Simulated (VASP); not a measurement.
# YPt2 (Fd-3m) in VASP: single point with r2SCAN

Aim: the single point of YPt2 with r2SCAN.

Everything below comes from runs of VASP 6.6.1. Logs are shortened: lines on timing, memory, paths and dates and some standing lists are left out, and cuts for length are marked.

**1. The cell of the first run**

The structure is cubic, space group Fd-3m (No. 227). The conventional cell has a = 7.576 Å, b = 7.576 Å, c = 7.576 Å, α = 90.00°, β = 90.00°, γ = 90.00°. Within 3.5 Å of Pt (site symmetry -3m) lie 6 Pt at 2.68 Å and 6 Y at 3.14 Å. Within 4.1 Å of Y (site symmetry -43m) lie 12 Pt at 3.14 Å and 4 Y at 3.28 Å.

**2. Single point, r2SCAN**

Input file POSCAR:

```
YPt2
1.0
    0.0000000000      3.7879440000      3.7879440000
    3.7879440000      0.0000000000      3.7879440000
    3.7879440000      3.7879440000      0.0000000000
Pt Y
4 2
Direct
    0.6250000000      0.6250000000      0.6250000000
    0.1250000000      0.6250000000      0.6250000000
    0.6250000000      0.6250000000      0.1250000000
    0.6250000000      0.1250000000      0.6250000000
    0.0000000000      0.0000000000      0.0000000000
    0.2500000000      0.2500000000      0.2500000000
```

Input file INCAR.step1:

```
PREC     = Accurate       # precision mode
ENCUT    = 550            # plane-wave cutoff, eV
ISMEAR   = -1             # smearing method
SIGMA    = 0.1            # smearing width, eV
LREAL    = F              # projectors in reciprocal space
LASPH    = T              # aspherical terms in the spheres
NELM     = 120            # most SCF steps
NBANDS   = 40             # bands
GGA      = PE             # functional
ALGO     = Normal         # electronic algorithm
EDIFF    = 1E-5           # SCF threshold, eV
LWAVE    = T              # write WAVECAR
LCHARG   = F              # write CHGCAR
GGA_COMPAT= F
```

Input file INCAR.step2:

```
PREC     = Accurate       # precision mode
ENCUT    = 550            # plane-wave cutoff, eV
EDIFF    = 1E-6           # SCF threshold, eV
ISMEAR   = -1             # smearing method
SIGMA    = 0.1            # smearing width, eV
LREAL    = F              # projectors in reciprocal space
LASPH    = T              # aspherical terms in the spheres
NELM     = 120            # most SCF steps
ALGO     = Normal         # electronic algorithm
ISIF     = 2              # what is computed and relaxed
LWAVE    = F              # write WAVECAR
LCHARG   = F              # write CHGCAR
METAGGA  = R2SCAN         # meta-GGA
LMIXTAU  = T            
NBANDS   = 40             # bands
ISTART   = 1            
GGA_COMPAT= F
```

Input file KPOINTS:

```
Automatic mesh
0
Gamma
  8 8 8
```

Potentials or basis: VASP PAW PBE potentials, release 64 (Pt, Y_sv).

Launch:

```
> cat potpaw_PBE.64/Pt/POTCAR potpaw_PBE.64/Y_sv/POTCAR > POTCAR
> cp INCAR.step1 INCAR
> mpirun -np 1 vasp_std > vasp.out
> cp INCAR.step2 INCAR
> mpirun -np 1 vasp_std > vasp.out
```

OUTCAR:

```text
PREC = Accurate
   ENCUT = 550
   EDIFF = 1E-6
   ISMEAR = -1
   LREAL = F
   LASPH = T
   NELM = 120
   ISIF = 2
   METAGGA = R2SCAN
   ISTART = 1

 ion  position               nearest neighbor table
   1  0.625  0.625  0.625-   2 2.68   3 2.68   4 2.68   3 2.68   4 2.68   2 2.68   6 3.14   5 3.14
                             6 3.14   5 3.14   6 3.14   5 3.14
   2  0.125  0.625  0.625-   1 2.68   3 2.68   4 2.68   1 2.68   3 2.68   4 2.68   5 3.14   6 3.14
                             5 3.14   5 3.14   6 3.14   6 3.14
   3  0.625  0.625  0.125-   1 2.68   1 2.68   2 2.68   4 2.68   4 2.68   2 2.68   6 3.14   5 3.14
                             6 3.14   5 3.14   6 3.14   5 3.14
   4  0.625  0.125  0.625-   1 2.68   3 2.68   1 2.68   2 2.68   3 2.68   2 2.68   5 3.14   6 3.14
                             5 3.14   6 3.14   6 3.14   5 3.14
   5  0.000  0.000  0.000-   1 3.14   3 3.14   4 3.14   1 3.14   2 3.14   3 3.14   1 3.14   2 3.14
                             4 3.14   2 3.14   3 3.14   4 3.14   6 3.28   6 3.28   6 3.28   6 3.28
   6  0.250  0.250  0.250-   2 3.14   3 3.14   4 3.14   1 3.14   2 3.14   4 3.14   1 3.14   2 3.14
                             3 3.14   1 3.14   3 3.14   4 3.14   5 3.28   5 3.28   5 3.28   5 3.28

  LATTYP: Found a face centered cubic cell.
 ALAT       =     7.5758880000

  Lattice vectors:

 A1 = (   0.0000000000,   3.7879440000,   3.7879440000)
 A2 = (   3.7879440000,   0.0000000000,   3.7879440000)
 A3 = (   3.7879440000,   3.7879440000,   0.0000000000)

Analysis of symmetry for initial positions (statically):
=====================================================================
 Subroutine PRICEL returns:
 Original cell was already a primitive cell.

 Routine SETGRP: Setting up the symmetry group for a
 face centered cubic supercell.

 Subroutine GETGRP returns: Found 48 space group operations
 (whereof 24 operations were pure point group operations)
 out of a pool of 48 trial point group operations.

The static configuration has the point symmetry T_d .
 The point group associated with its full space group is O_h .

Analysis of symmetry for dynamics (positions and initial velocities):
=====================================================================
 Subroutine PRICEL returns:
 Original cell was already a primitive cell.

 Routine SETGRP: Setting up the symmetry group for a
 face centered cubic supercell.

 Subroutine GETGRP returns: Found 48 space group operations
 (whereof 24 operations were pure point group operations)
 out of a pool of 48 trial point group operations.

The dynamic configuration has the point symmetry T_d .
 The point group associated with its full space group is O_h .

 Subroutine INISYM returns: Found 48 space group operations
 (whereof 24 operations are pure point group operations),
 and found     1 'primitive' translations

----------------------------------------------------------------------------------------

                                     Primitive cell

  volume of cell :     108.7028

  direct lattice vectors                    reciprocal lattice vectors
     0.000000000  3.787944000  3.787944000    -0.131997728  0.131997728  0.131997728
     3.787944000  0.000000000  3.787944000     0.131997728 -0.131997728  0.131997728
     3.787944000  3.787944000  0.000000000     0.131997728  0.131997728 -0.131997728

  length of vectors
     5.356961778  5.356961778  5.356961778     0.228626771  0.228626771  0.228626771

  position of ions in fractional coordinates (direct lattice)
     0.625000000  0.625000000  0.625000000
     0.125000000  0.625000000  0.625000000
     0.625000000  0.625000000  0.125000000
     0.625000000  0.125000000  0.625000000
     0.000000000  0.000000000  0.000000000
     0.250000000  0.250000000  0.250000000

  ion indices of the primitive-cell ions
   primitive index   ion index
                 1           1
                 2           2
                 3           3
                 4           4
                 5           5
                 6           6

----------------------------------------------------------------------------------------

 KPOINTS: Automatic mesh

Automatic generation of k-mesh.
 Grid dimensions read from file:
 generate k-points for:    8    8    8

 Generating k-lattice:

  Cartesian coordinates                     Fractional coordinates (reciprocal lattice)
    -0.016499716  0.016499716  0.016499716     0.125000000  0.000000000  0.000000000
     0.016499716 -0.016499716  0.016499716     0.000000000  0.125000000  0.000000000
     0.016499716  0.016499716 -0.016499716     0.000000000  0.000000000  0.125000000

  Length of vectors
     0.028578346  0.028578346  0.028578346

  Shift w.r.t. Gamma in fractional coordinates (k-lattice)
     0.000000000  0.000000000  0.000000000

 Subroutine IBZKPT returns following result:
 ===========================================

 Found     29 irreducible k-points:

 Following reciprocal coordinates:
            Coordinates               Weight
  0.000000  0.000000  0.000000      1.000000
  0.125000  0.000000  0.000000      8.000000
  0.250000  0.000000  0.000000      8.000000
  0.375000  0.000000  0.000000      8.000000
  0.500000  0.000000  0.000000      4.000000
  0.125000  0.125000  0.000000      6.000000
[... 16 lines left out ...]
  0.500000  0.250000  0.125000     48.000000
 -0.375000  0.250000  0.125000     24.000000
 [... further k-points ...]
   k-points           NKPTS =     29   k-points in BZ     NKDIM =     29   number of bands    NBANDS=     40
   number of dos      NEDOS =    301   number of ions     NIONS =      6
   total plane-waves  NPLWV =  74088
   dimension x,y,z NGX =    42 NGY =   42 NGZ =   42
   dimension x,y,z NGXF=    84 NGYF=   84 NGZF=   84
   ions per type =               4   2
   NGX,Y,Z   is equivalent  to a cutoff of  13.03, 13.03, 13.03 a.u.
   NGXF,Y,Z  is equivalent  to a cutoff of  26.07, 26.07, 26.07 a.u.
 SYSTEM =  unknown system
   PREC   = accura    normal or accurate (medium, high low for compatibility)
   ISTART =      1    job   : 0-new  1-cont  2-samecut
   ICHARG =      0    charge: 1-file 2-atom 10-const
   ISPIN  =      1    spin polarized calculation?
   LNONCOLLINEAR =      F non collinear calculations
   LSORBIT =      F    spin-orbit coupling
   LASPH  =      T    aspherical Exc in radial PAW
   ENCUT  =  550.0 eV  40.42 Ry    6.36 a.u.  10.24 10.24 10.24*2*pi/ulx,y,z
   NELM   =    120;   NELMIN=  2; NELMDL=  0     # of ELM steps
   EDIFF  = 0.1E-05   stopping-criterion for ELM
   LREAL  =      F    real-space projection
   EDIFFG = 0.1E-04   stopping-criterion for IOM
   NSW    =      0    number of steps for IOM
   IBRION =     -1    ionic relax: 0-MD 1-quasi-New 2-CG
   NFREE  =      0    steps in history (QN), initial steepest desc. (CG)
   ISIF   =      2    stress and relaxation
   ISYM   =      2    0-nonsym 1-usesym 2-fastsym
   POTIM  = 0.5000    time-step for ionic-motion
   TEBEG  =    0.0;   TEEND  =   0.0 temperature during run
   PSTRESS=    0.0 pullay stress
   NELECT =      62.0000    total number of electrons
   NUPDOWN=      -1.0000    fix difference up-down
   EMIN   =  10.00;   EMAX   =-10.00  energy-range for DOS
   EFERMI =   0.00;   METHOD = LEGACY
   ISMEAR =    -1;   SIGMA  =   0.10  broadening in eV -4-tet -1-fermi 0-gaus
   EFERMI_NEDOS =   21; number of points for ismear=-14 and -15
   IALGO  =     38    algorithm
   IMIX   =      4    mixing-type and parameters
     AMIX     =   0.40;   BMIX     =  1.00
     AMIX_MAG =   1.60;   BMIX_MAG =  1.00
  volume/ion in A,a.u.               =      18.12       122.26
  Fermi-wavevector in a.u.,A,eV,Ry     =   1.357663  2.565610 25.078907  1.843248
  Thomas-Fermi vector in A             =   2.484562
   LORBIT       =      0    0 simple, 1 ext, 2 COOP (PROOUT), +10 PAW based schemes
   METAGGA = R2SCAN    functional components
   LHFCALC =     F    Hartree Fock is set to
   AEXX    =    0.0000 exact exchange contribution
   IVDW    =     0    specifies the selected vdW correction
   LEPSILON=     F    determine dielectric tensor
   LRPA    =     F    only Hartree local field effects (RPA)
 non-spin polarized calculation
  energy-cutoff  :      550.00
  volume of cell :      108.70
 maximum number of plane-waves:      3218
 NGX is ok and might be reduce to    42
   NGX = 21   NGY = 21   NGZ = 21

 number of electron      61.9999993 magnetization

 Free energy of the ion-electron system (eV)
  ---------------------------------------------------
  ext. energy  EPLUGINS =         0.00000000
  ---------------------------------------------------
  free energy    TOTEN  =      -253.68606659 eV

  energy without entropy =     -253.58105707  energy(sigma->0) =     -253.63356183

 E-fermi :   8.5982     XC(G=0): -13.1903

 val. band max:        8.5453066739   @ k =  -0.1250   0.1250   0.0000
 cond. band min:       8.6061769263   @ k =   0.1250   0.0000   0.0000
 fundamental gap:      0.0608702524
 Fermi energy:         8.5981586732

 k-point     1 :       0.0000    0.0000    0.0000
  band No.  band energies     occupation
      1     -35.8744      2.00000
      2     -35.7452      2.00000
      3     -15.3745      2.00000
      4     -15.3745      2.00000
      5     -15.3745      2.00000
      6     -15.0273      2.00000
[... 32 lines left out ...]
     39      13.8429      0.00000
     40      13.8429      0.00000

 k-point     2 :       0.1250    0.0000    0.0000
  band No.  band energies     occupation
      1     -35.8706      2.00000
      2     -35.7489      2.00000
      3     -15.3793      2.00000
      4     -15.3793      2.00000
      5     -15.3718      2.00000
      6     -15.0334      2.00000
[... 32 lines left out ...]
     39      13.7176      0.00000
     40      13.7176      0.00000

 k-point     3 :       0.2500    0.0000    0.0000
  band No.  band energies     occupation
      1     -35.8604      2.00000
      2     -35.7588      2.00000
      3     -15.3902      2.00000
      4     -15.3902      2.00000
      5     -15.3723      2.00000
      6     -15.0402      2.00000
[... 853 lines left out ...]
  band No.  band energies     occupation
      1     -35.8390      2.00000
      2     -35.7800      2.00000
      3     -15.4488      2.00000
      4     -15.4170      2.00000
      5     -15.3059      2.00000
      6     -15.1022      2.00000
[... 32 lines left out ...]
     39      12.6459      0.00000
     40      13.4314      0.00000

 k-point    24 :      -0.3750    0.2500    0.1250
  band No.  band energies     occupation
      1     -35.8319      2.00000
      2     -35.7870      2.00000
      3     -15.4577      2.00000
      4     -15.4217      2.00000
      5     -15.3006      2.00000
      6     -15.1065      2.00000
[... 32 lines left out ...]
     39      12.7594      0.00000
     40      13.3919      0.00000

 [... further k-points ...]
[... 5 lines left out ...]
  --------------------------------------------------------------------------------------
  -------------------------------------------------------------------------------------
  Total        3.8468258      3.8468258      3.8468258     -0.0000000     -0.0000000     -0.0000000
  in kB       56.6986163     56.6986163     56.6986163     -0.0000000     -0.0000000     -0.0000000
  external PRESSURE =      56.6986163 kB  Pullay stress =       0.0000000 kB

 VOLUME and BASIS-vectors are now :
 -----------------------------------------------------------------------------
  energy-cutoff  :      550.00
  volume of cell :      108.70
      direct lattice vectors                 reciprocal lattice vectors
     0.000000000  3.787944000  3.787944000    -0.131997728  0.131997728  0.131997728
     3.787944000  0.000000000  3.787944000     0.131997728 -0.131997728  0.131997728
     3.787944000  3.787944000  0.000000000     0.131997728  0.131997728 -0.131997728

 POSITION                                       TOTAL-FORCE (eV/Angst)
 -----------------------------------------------------------------------------------
      4.73493      4.73493      4.73493        -0.000000      0.000000     -0.000000
      4.73493      2.84096      2.84096        -0.000000      0.000000     -0.000000
      2.84096      2.84096      4.73493        -0.000000      0.000000     -0.000000
      2.84096      4.73493      2.84096        -0.000000      0.000000     -0.000000
      0.00000      0.00000      0.00000         0.000000      0.000000      0.000000
      1.89397      1.89397      1.89397        -0.000000     -0.000000     -0.000000
 -----------------------------------------------------------------------------------
    total drift:                                0.000000      0.000000      0.000000

  FREE ENERGIE OF THE ION-ELECTRON SYSTEM (eV)
  ---------------------------------------------------
  free  energy   TOTEN  =      -253.6860665946 eV

  energy  without entropy=     -253.5810570659  energy(sigma->0) =     -253.63356183
```

Wall time 31 min (1 thread of Intel Xeon 8259CL, shared host); peak memory 0.37 GiB.

Results:

* Free energy: -253.6861 eV
* Pressure: 5.7 GPa
* Band gap on the k mesh: zero (bands 31 and 32 overlap by 0.78 eV)

Levels at points of the mesh, in eV from the Fermi level:
```tsv
k point	band 29	band 30	band 31	band 32	band 33	band 34
(0.00, 0.00, 0.00)	-0.49	-0.49	-0.49	0.61	0.61	0.61
(0.50, 0.00, 0.00)	-1.71	0.50	0.61	0.62	0.62	1.22
(0.50, 0.50, 0.00)	-1.88	-1.88	-0.12	-0.12	1.94	1.94
```

Caveat: the cell stands under pressure; the PAW data sets were made with another functional, which shifts forces and pressure a little; spin-orbit coupling is left out, which moves the levels of the heavy elements.
